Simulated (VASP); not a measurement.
A run of VASP 6.6.1:

Contents of INCAR:

```
SYSTEM = Au2S
ALGO = Normal ; EDIFF = 1E-6
ENCUT = 520 ; GGA = PE
ISIF = 2 ; ISMEAR = 0
LASPH = .TRUE. ; LCHARG = .FALSE.
LREAL = .FALSE. ; LWAVE = .FALSE.
NBANDS = 37 ; NELM = 100
PREC = Accurate ; SIGMA = 0.1
```

The input KPOINTS:

```
k-points
0
G
  4 4 4
  0 0 0
```

POSCAR

```
Au2S
1.0
    5.2739820500      0.0000000000      0.0000000000
    0.0000000000      5.2739820500      0.0000000000
    0.0000000000      0.0000000000      5.2739820500
S Au
2 4
Direct
    0.0000000000      0.0000000000      0.0000000000
    0.5000000000      0.5000000000      0.5000000000
    0.2500000000      0.2500000000      0.7500000000
    0.7500000000      0.2500000000      0.2500000000
    0.2500000000      0.7500000000      0.2500000000
    0.7500000000      0.7500000000      0.7500000000
```

Potentials or basis: VASP PAW PBE potentials, release 64 (S, Au).

Launch:

```console
$ cat potpaw_PBE.64/S/POTCAR potpaw_PBE.64/Au/POTCAR > POTCAR
$ mpirun -np 1 vasp_std > vasp.out
```

Hardware: 1 thread of Intel(R) Xeon(R) 6975P-C (Granite Rapids) (shared host).

Q: Estimate the wall time of this run.

A: It took 27 s on 1 thread of Intel(R) Xeon(R) 6975P-C (Granite Rapids), with other jobs on the host, peak memory 0.24 GiB. Counts: scf iterations 13, k points 10.
